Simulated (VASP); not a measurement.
Wanted: the native input for a VASP 6.6.1 run.

* Task: single point
* Functional: LDA
* Potentials or basis: VASP PAW LDA potentials, release 64 (In_d, Cu)
* Cutoff: 520 eV
* k mesh: 5 × 5 × 3
* Occupations: methfessel-paxton, width 0.1 eV
* Spin: no spin polarisation
* Dipole correction: no
* Further INCAR settings: ALGO = Normal; EDIFF = 1e-07; NBANDS = 44

The structure of InCu2 lies in POSCAR:

```
InCu2
1.0
    4.2943000000      0.0000000000      0.0000000000
   -2.1471500000      3.7189728900      0.0000000000
    0.0000000000      0.0000000000      5.2328000000
In Cu
2 4
Direct
    0.3433333333      0.6666666667      0.7500000000
    0.6666666667      0.3333333333      0.2500000000
    0.3333333333      0.6666666667      0.2500000000
    0.6666666667      0.3333333333      0.7500000000
    0.0000000000      0.0000000000      0.0000000000
    0.0000000000      0.0000000000      0.5000000000
```

The input as run:

INCAR

```
SYSTEM = InCu2
  ALGO = Normal
  EDIFF = 1E-7
  ENCUT = 520
  ISIF = 2
  ISMEAR = 1
  LASPH = .TRUE.
  LCHARG = .FALSE.
  LREAL = .FALSE.
  LWAVE = .FALSE.
  NBANDS = 44
  NELM = 100
  PREC = Accurate
  SIGMA = 0.1
```

KPOINTS

```
k-points
0
G
  5 5 3
  0 0 0
```

Potentials or basis: VASP PAW LDA potentials, release 64 (In_d, Cu).

Run with:

```sh
$ cat potpaw_LDA.64/In_d/POTCAR potpaw_LDA.64/Cu/POTCAR > POTCAR
$ mpirun -np 1 vasp_std > vasp.out
```

Results of the run:

| Property | Result |
| --- | --- |
| Pressure | 2.2 GPa |
| Largest force | 0.418 eV/Å |
| Band gap on the k mesh | none (metal or under the smearing width) |

Caveat: the k mesh is coarse (spacing up to 0.40 Å⁻¹), so the values aren't converged.

Wall time 110 s on 1 thread of Intel(R) Xeon(R) Platinum 8488C (Sapphire Rapids) (shared host), peak memory 0.21 GiB.
